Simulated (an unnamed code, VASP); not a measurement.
# WO3: VASP beside the unnamed code

Aim: how closely do two programs agree when they are given the same cell, functional and k mesh? The cell is taken from a series of runs on this material, whose earlier steps may have relaxed, scaled, displaced or heated it; both programs get it as it stands.

Main program and level: unnamed code; plane waves, with VASP 6.6.1 beside it; PBE0.

## Step 1: The structure

It takes space group P6/mmm (No. 191, hexagonal). The conventional cell has a = 7.298 Å, b = 7.298 Å, c = 3.899 Å, α = 90.00°, β = 90.00°, γ = 120.00°. Nearest to W lie 6 O at 1.89 to 1.95 Å. Nearest to O lie 2 W at 1.95 Å. Nearest to O lie 2 W at 1.89 Å. Farther neighbours and most contacts between anions are not listed.

## Step 2: unnamed code: single point, PBE0

The unnamed code runs on its default PAW (the set named soft_2) files.

With cell and atoms fixed, the geometry can't cause a difference; cores, projectors, grids and the points listed under the comparison can.

Input file input.yaml:

```yaml
crystal:
  lattice:
    - [7.298, 0.0, 0.0]
    - [-3.649, 6.3202533968, 0.0]
    - [0.0, 0.0, 3.899]
  atoms:
    - { symbol: W, position: [0.5, 0.0, 0.0] }
    - { symbol: W, position: [0.5, 0.5, 0.0] }
    - { symbol: W, position: [0.0, 0.5, 0.0] }
    - { symbol: O, position: [0.5, 0.0, 0.5] }
    - { symbol: O, position: [0.5, 0.5, 0.5] }
    - { symbol: O, position: [0.0, 0.5, 0.5] }
    - { symbol: O, position: [0.212, 0.424, 0.0] }
    - { symbol: O, position: [0.788, 0.212, 0.0] }
    - { symbol: O, position: [0.576, 0.788, 0.0] }
    - { symbol: O, position: [0.788, 0.576, 0.0] }
    - { symbol: O, position: [0.212, 0.788, 0.0] }
    - { symbol: O, position: [0.424, 0.212, 0.0] }
kpoints:
  mp_grid: { grid: [3, 3, 4] }
  band_path:
    path:
      - [0.0, 0.0, 0.0]
      - [0.5, 0.0, 0.0]
      - [0.33333333, 0.33333333, 0.0]
      - [0.0, 0.0, 0.5]
      - [0.5, 0.0, 0.5]
      - [0.33333333, 0.33333333, 0.5]
    npoints: 1
hamiltonian:
  xc: pbe0
scf:
  occupations: { method: fixed }
  n_extra_bands: 8
output:
  eigenvalues: true
```

The run is started by

```sh
$ dft run input.yaml --threads 3 --pin off --max-ram 92160MiB --backend cuda --events-out ev --progress --plain --runs-dir out --devices 1 --max-vram 13GiB
```

Numbers of over 12 decimals in the logs are rounded to 6 here.

Output:

```text
scf.n_extra_bands = 8 over 48 filled bands (N_el = 96.0): the run solves 56 bands
GPUs: using 1 of 1 available (devices: 1).
Engine: dft, x86_64-unknown-linux-gnu
Pseudopotentials: kind: paw
Pseudopotential: W, paw, valence charge 14, recommended cutoff 420 eV (normal), W.paw
Pseudopotential: O, paw, valence charge 6, recommended cutoff 420 eV (normal), O.paw
Functional definition: PBE0
  parameter a = 0.25
  parameter kappa = 0.804
  parameter beta = 0.066725
  exchange = (1 - a)*pbe_x(kappa = kappa, mu = beta*pi^2/3) + a*exact_x
  correlation = pbe_c(beta = beta)
davidson cushion auto → on  (no smearing: the cushion is to keep the highest requested band from converging to the state above it; pin scf.eigensolver.cushion to override)
device memory: the entry about to start is reckoned to put 3.1 GiB on a device that reports 51.7 GiB free (of which the cap on the GPU budget leaves the run 13.0 GiB)
GPU FFT provider: cuFFT
GPU libraries: cuBLAS 13.8.2, cuFFT 12.4.0, cuSOLVER 12.3.4
Crystal: 12 atoms, lattice volume = 179.842 Å³
Basis set: ecut = 420 eV, 3493 PW (Γ)
Bands: 56, of which v1, the nominal top of the filled ones, is band 48 counted from 1 (47 counted from 0)
Symmetry: 24 space group operations
Space group: P6/mmm (ITA 191), of the structure as read, at distance tolerance 5.6e-5 Å
k-points: 9 of 36
Non-local potential: W, projectors of the file, l = 0: 3, l = 1: 2, l = 2: 2, l = 3: 1
Non-local potential: O, projectors of the file, l = 0: 2, l = 1: 2, l = 2: 1
PAW form: soft (Blöchl's): semilocal exchange-correlation on the pseudo side does not see the compensation charge
PAW frozen core: W, regenerated for the run's functional, and the local potential with it (the file was generated under x = pbe(κ = 0.804, μ = 0.219515), c = pbe(β = 0.066725))
PAW frozen core: O, regenerated for the run's functional, and the local potential with it (the file was generated under x = pbe(κ = 0.804, μ = 0.219515), c = pbe(β = 0.066725))
PAW one-centre angular grid: W, 590 points (default); XC on 64 Gauss nodes
PAW one-centre angular grid: O, 110 points (default); XC on 64 Gauss nodes
Initial density: superposition of atomic densities (neutral atoms: chi_scale 0, normalization atom), corrected by the library's trained network
Initial wavefunctions: pseudopotential atomic-orbital guess
GPU buffer pool allocated for 67500 grid points (all kernels)
GPU transforms: local potential and band sums: pruned to the plane-wave sphere, on 50×50×27
Functional: x = pbe(κ = 0.804, μ = 0.219515), c = pbe(β = 0.066725), warm-up for x = 0.75 pbe(κ = 0.804, μ = 0.219515) + 0.25 exact, c = pbe(β = 0.066725)
SCF iter   1: F=—  HF=-36264.469345 eV  |F-HF|=—  |Δ(HF+E_count)|=         —  Δρ=5.61e-3  dr2=6.79e-2  ethr=1.77e-3  ⟨swp⟩=5.9  Hψ=2245  notcnv=0
preconditioner: auto → none  [insulator: Δε(μ)=0.727 eV  Ē_g=10.153 eV  n_scr=44 (ndim 8)  ℏωp=23.5 eV  f_vac=0.258]
SCF iter   2: F=—  HF=-36264.478474 eV  |F-HF|=—  |Δ(HF+E_count)|=   9.13e-3  Δρ=6.61e-3  dr2=8.77e-2  ethr=7.07e-5  ⟨swp⟩=3.9  Hψ=1578  notcnv=0
iter 3 solved again at ethr=6.16e-7 eV; its pass at ethr=7.07e-5 eV (dr2=5.91e-4 eV) is discarded
SCF iter   3: F=—  HF=-36264.461089 eV  |F-HF|=—  |Δ(HF+E_count)|=   1.74e-2  Δρ=1.06e-3  dr2=7.27e-4  ethr=6.16e-7  ⟨swp⟩=4.0  Hψ=2702  notcnv=0
SCF iter   4: F=—  HF=-36264.461305 eV  |F-HF|=—  |Δ(HF+E_count)|=   2.16e-4  Δρ=3.68e-4  dr2=6.64e-5  ethr=6.16e-7  ⟨swp⟩=3.0  Hψ=1202  notcnv=0
SCF iter   5: F=—  HF=-36264.461406 eV  |F-HF|=—  |Δ(HF+E_count)|=   1.01e-4  Δρ=2.73e-4  dr2=1.32e-4  ethr=6.92e-8  ⟨swp⟩=3.4  Hψ=1487  notcnv=0
SCF iter   6: F=-36264.461381 eV  HF=-36264.461381 eV  |F-HF|=6.04e-7  |Δ(HF+E_count)|=   2.52e-5  Δρ=3.84e-5  dr2=1.20e-6  ethr=6.92e-8  ⟨swp⟩=3.0  Hψ=1262  notcnv=0
SCF 1 stopped early in 6 iterations: F = -36264.461381 eV  dr2 = 1.20e-6
  greatest PAW one-centre occupation: 0.999 electrons in one spin orbital (limit 2), on the W atom at site 1 (counted from 0), in its partial waves of l = 0
device memory: the entry about to start is reckoned to put 3.7 GiB on a device that reports 53.5 GiB free (of which the cap on the GPU budget leaves the run 13.0 GiB)
GPU FFT provider: cuFFT
GPU libraries: cuBLAS 13.8.2, cuFFT 12.4.0, cuSOLVER 12.3.4
Initial density: handed on by an earlier stage of this run
Initial wavefunctions: those handed on with the density
GPU buffer pool allocated for 67500 grid points (all kernels)
GPU transforms: local potential and band sums: pruned to the plane-wave sphere, on 50×50×27
Functional: x = 0.75 pbe(κ = 0.804, μ = 0.219515) + 0.25 exact, c = pbe(β = 0.066725)
Exchange kernel: α = 0.2500, full range, Wigner–Seitz truncation, v(0) = 11875.9066 eV·Å³, q-mesh 3×3×4, nearest image of the exchange supercell L = 15.60 Å, pair-density grid 32×32×20, without the augmentation charges, whose exchange is taken in its separable form by FFT convolution over the k-point mesh (sized by the pseudopotential files, 45×45×27 at the most), smooth part of the exact exchange by density-matrix convolution in up to 3.09 GiB of GPU memory as planned if the GPU has room (build and FFT work areas not counted)
Frozen-core exchange: fock
SCF iter   1: F=—  HF=-36257.335670 eV  |F-HF|=—  |Δ(HF+E_count)|=         —  Δρ=1.77e-2  dr2=9.48e-1  ethr=1.25e-8  ⟨swp⟩=8.3  Hψ=3426  notcnv=0
preconditioner: auto → none  [insulator: Δε(μ)=2.871 eV  Ē_g=13.097 eV  n_scr=44 (ndim 8)  ℏωp=23.5 eV  f_vac=0.256]
SCF iter   2: F=—  HF=-36257.167736 eV  |F-HF|=—  |Δ(HF+E_count)|=   1.68e-1  Δρ=1.59e-2  dr2=4.70e-1  ethr=1.25e-8  ⟨swp⟩=8.4  Hψ=3369  notcnv=0
SCF iter   3: F=—  HF=-36257.066675 eV  |F-HF|=—  |Δ(HF+E_count)|=   1.01e-1  Δρ=2.93e-3  dr2=2.43e-2  ethr=1.25e-8  ⟨swp⟩=7.7  Hψ=2920  notcnv=0
SCF iter   4: F=—  HF=-36257.136650 eV  |F-HF|=—  |Δ(HF+E_count)|=   7.00e-2  Δρ=3.06e-3  dr2=2.30e-2  ethr=1.25e-8  ⟨swp⟩=6.3  Hψ=2546  notcnv=0
SCF iter   5: F=—  HF=-36257.130607 eV  |F-HF|=—  |Δ(HF+E_count)|=   6.04e-3  Δρ=5.97e-4  dr2=5.20e-4  ethr=1.25e-8  ⟨swp⟩=5.9  Hψ=2466  notcnv=0
SCF iter   6: F=—  HF=-36257.131891 eV  |F-HF|=—  |Δ(HF+E_count)|=   1.28e-3  Δρ=5.47e-4  dr2=4.72e-4  ethr=1.25e-8  ⟨swp⟩=5.0  Hψ=2065  notcnv=0
SCF iter   7: F=-36257.131767 eV  HF=-36257.131773 eV  |F-HF|=6.10e-6  |Δ(HF+E_count)|=   1.18e-4  Δρ=7.20e-5  dr2=3.06e-5  ethr=1.25e-8  ⟨swp⟩=4.7  Hψ=1921  notcnv=0
SCF 2 stopped early in 7 iterations: F = -36257.131767 eV  dr2 = 3.06e-5
  greatest PAW one-centre occupation: 0.998 electrons in one spin orbital (limit 2), on the W atom at site 2 (counted from 0), in its partial waves of l = 0
hybrid outer 1: dexx = +8.030e-2 eV, tail = 1.26e-4 eV
GPU FFT provider: cuFFT
GPU libraries: cuBLAS 13.8.2, cuFFT 12.4.0, cuSOLVER 12.3.4
GPU buffer pool allocated for 67500 grid points (all kernels)
GPU transforms: local potential and band sums: pruned to the plane-wave sphere, on 50×50×27
Exchange kernel: α = 0.2500, full range, Wigner–Seitz truncation, v(0) = 11875.9066 eV·Å³, q-mesh 3×3×4, nearest image of the exchange supercell L = 15.60 Å, pair-density grid 32×32×20, without the augmentation charges, whose exchange is taken in its separable form by FFT convolution over the k-point mesh (sized by the pseudopotential files, 45×45×27 at the most), smooth part of the exact exchange by density-matrix convolution in up to 3.09 GiB of GPU memory as planned if the GPU has room (build and FFT work areas not counted)
Frozen-core exchange: fock
SCF iter   1: F=—  HF=-36257.131193 eV  |F-HF|=—  |Δ(HF+E_count)|=         —  Δρ=9.14e-5  dr2=1.44e-5  ethr=6.55e-7  ⟨swp⟩=3.0  Hψ=1152  notcnv=0
preconditioner: auto → none  [insulator: Δε(μ)=2.378 eV  Ē_g=12.767 eV  n_scr=44 (ndim 8)  ℏωp=23.5 eV  f_vac=0.259]
iter 2 solved again at ethr=4.71e-10 eV; its pass at ethr=1.27e-8 eV (dr2=4.52e-7 eV) is discarded
SCF iter   2: F=—  HF=-36257.131190 eV  |F-HF|=—  |Δ(HF+E_count)|=   2.55e-6  Δρ=2.88e-5  dr2=1.08e-6  ethr=4.71e-10  ⟨swp⟩=2.9  Hψ=2538  notcnv=0
SCF iter   3: F=—  HF=-36257.131194 eV  |F-HF|=—  |Δ(HF+E_count)|=   3.89e-6  Δρ=2.25e-5  dr2=8.05e-7  ethr=4.71e-10  ⟨swp⟩=4.0  Hψ=1664  notcnv=0
SCF iter   4: F=-36257.131194 eV  HF=-36257.131194 eV  |F-HF|=3.05e-8  |Δ(HF+E_count)|=   2.14e-7  Δρ=5.60e-6  dr2=5.39e-8  ethr=4.71e-10  ⟨swp⟩=3.3  Hψ=1341  notcnv=0
SCF 3 converged in 4 iterations: F = -36257.131194 eV  dr2 = 5.39e-8
hybrid outer 2: dexx = +4.734e-6 eV, tail = 1.51e-7 eV, Δε = 2.52e-3 eV (about 1.00e-4 eV left of the loop's levels)
device memory: the entry about to start is reckoned to put 1.2 GiB on a device that reports 42.4 GiB free (of which the cap on the GPU budget leaves the run 13.0 GiB)
NSCF: frozen V_eff on 6 k-points
hybrid SCF converged: 2 outer / 11 inner (+6 warm-up), last move |dexx| = 4.73e-6 eV, tail = 1.51e-7 eV
Stability not checked: this state was not tested for a lower state beside it, because the functional holds exact exchange (a hybrid, or Hartree-Fock), whose exchange loop this test does not read (fock_operator; see scf.lower_state_search)
Free energy (F): -36257.131194 eV
Frozen-core exchange: fock
Harris-Foulkes:  -36257.131194 eV  (|F-HF|=3.05e-8)
Internal energy: -36257.131194 eV  (E = F + TS)
E sigma→0 (E₀):  -36257.131194 eV
Fermi energy:    3.533994 eV
--- Per-component energies (eV) ---
  E_band       = -1407.388682
  E_kinetic    = 2909.799762
  E_local      = -10010.239583  (includes V_loc(G=0)·N_el)
  E_nonlocal   = 412.517986
  E_hartree    = 3876.339761
  E_xc         = -1121.594273
  E_vxc        = -1195.876174  (∫ρ·V_xc dr)
  E_exx        = -333.292470  (= α·E_x^exact, valence–valence)
  E_paw        = -27096.229317  (= ΣΔE_a)
  E_vpaw       = -609.708830  (= ΣTr[D̂ρ^β])
  E_aug_tail   = 0.021885  (compensation charges beyond the density's cutoff)
  E_ewald      = -4885.406227
  E_core_change = -9.048718  (= ΣΔE_core)
  E_smearing   = -0.000000  (= −TS)
  E_closure    = -0.000000  (closes the sum)
  Σ components = -36257.131194   (vs F -36257.131194, Δ=0.00e0)
--- Band table (eV; the first three rows and the last of 9) ---
  k-point 0: bands = [... 44 lower, 2.4564, 2.6028, 2.6453, 2.6453, 5.9113, 6.0426, 6.0426, 7.8755, ... 4 higher]
  k-point 1: bands = [... 44 lower, 2.1571, 2.8505, 2.9145, 2.9145, 7.8940, 7.8940, 7.8977, 7.9811, ... 4 higher]
  k-point 2: bands = [... 44 lower, 2.1654, 3.4528, 3.5340, 3.5340, 7.9094, 7.9094, 9.4418, 9.4997, ... 4 higher]
  k-point 8: bands = [... 44 lower, 2.6569, 3.2108, 3.3067, 3.3067, 8.0138, 9.7225, 9.7225, 9.7362, ... 4 higher]
```

The job ended after 27 s (1 × NVIDIA H100 80GB HBM3 (shared by up to 6 runs) with 3 threads of AMD EPYC 7R13 (Zen 3), shared host; peak memory 1.4 GiB).

Reading the cycles: dr2 is the Hartree energy of the density residual (eV), the measure of convergence; HF is the Harris–Foulkes estimate of the energy, which meets the free energy F at convergence.

(Continued in part 2 of 2.)

[Lines on the potential files, build, host, timing and source positions are cut from VASP's logs without a mark.]

[Logs are printed without paths, hosts, clocks, repeated set-up lines and the standing remarks that a program may print on its own settings, such as how far it seeks lower states.]

[Hosts, paths, dates, database ids (printed as entryN), source tags and the programs' standing remarks are cut or masked in the printed files.]

[VASP runs that did not converge can be left out without a line of their own.]
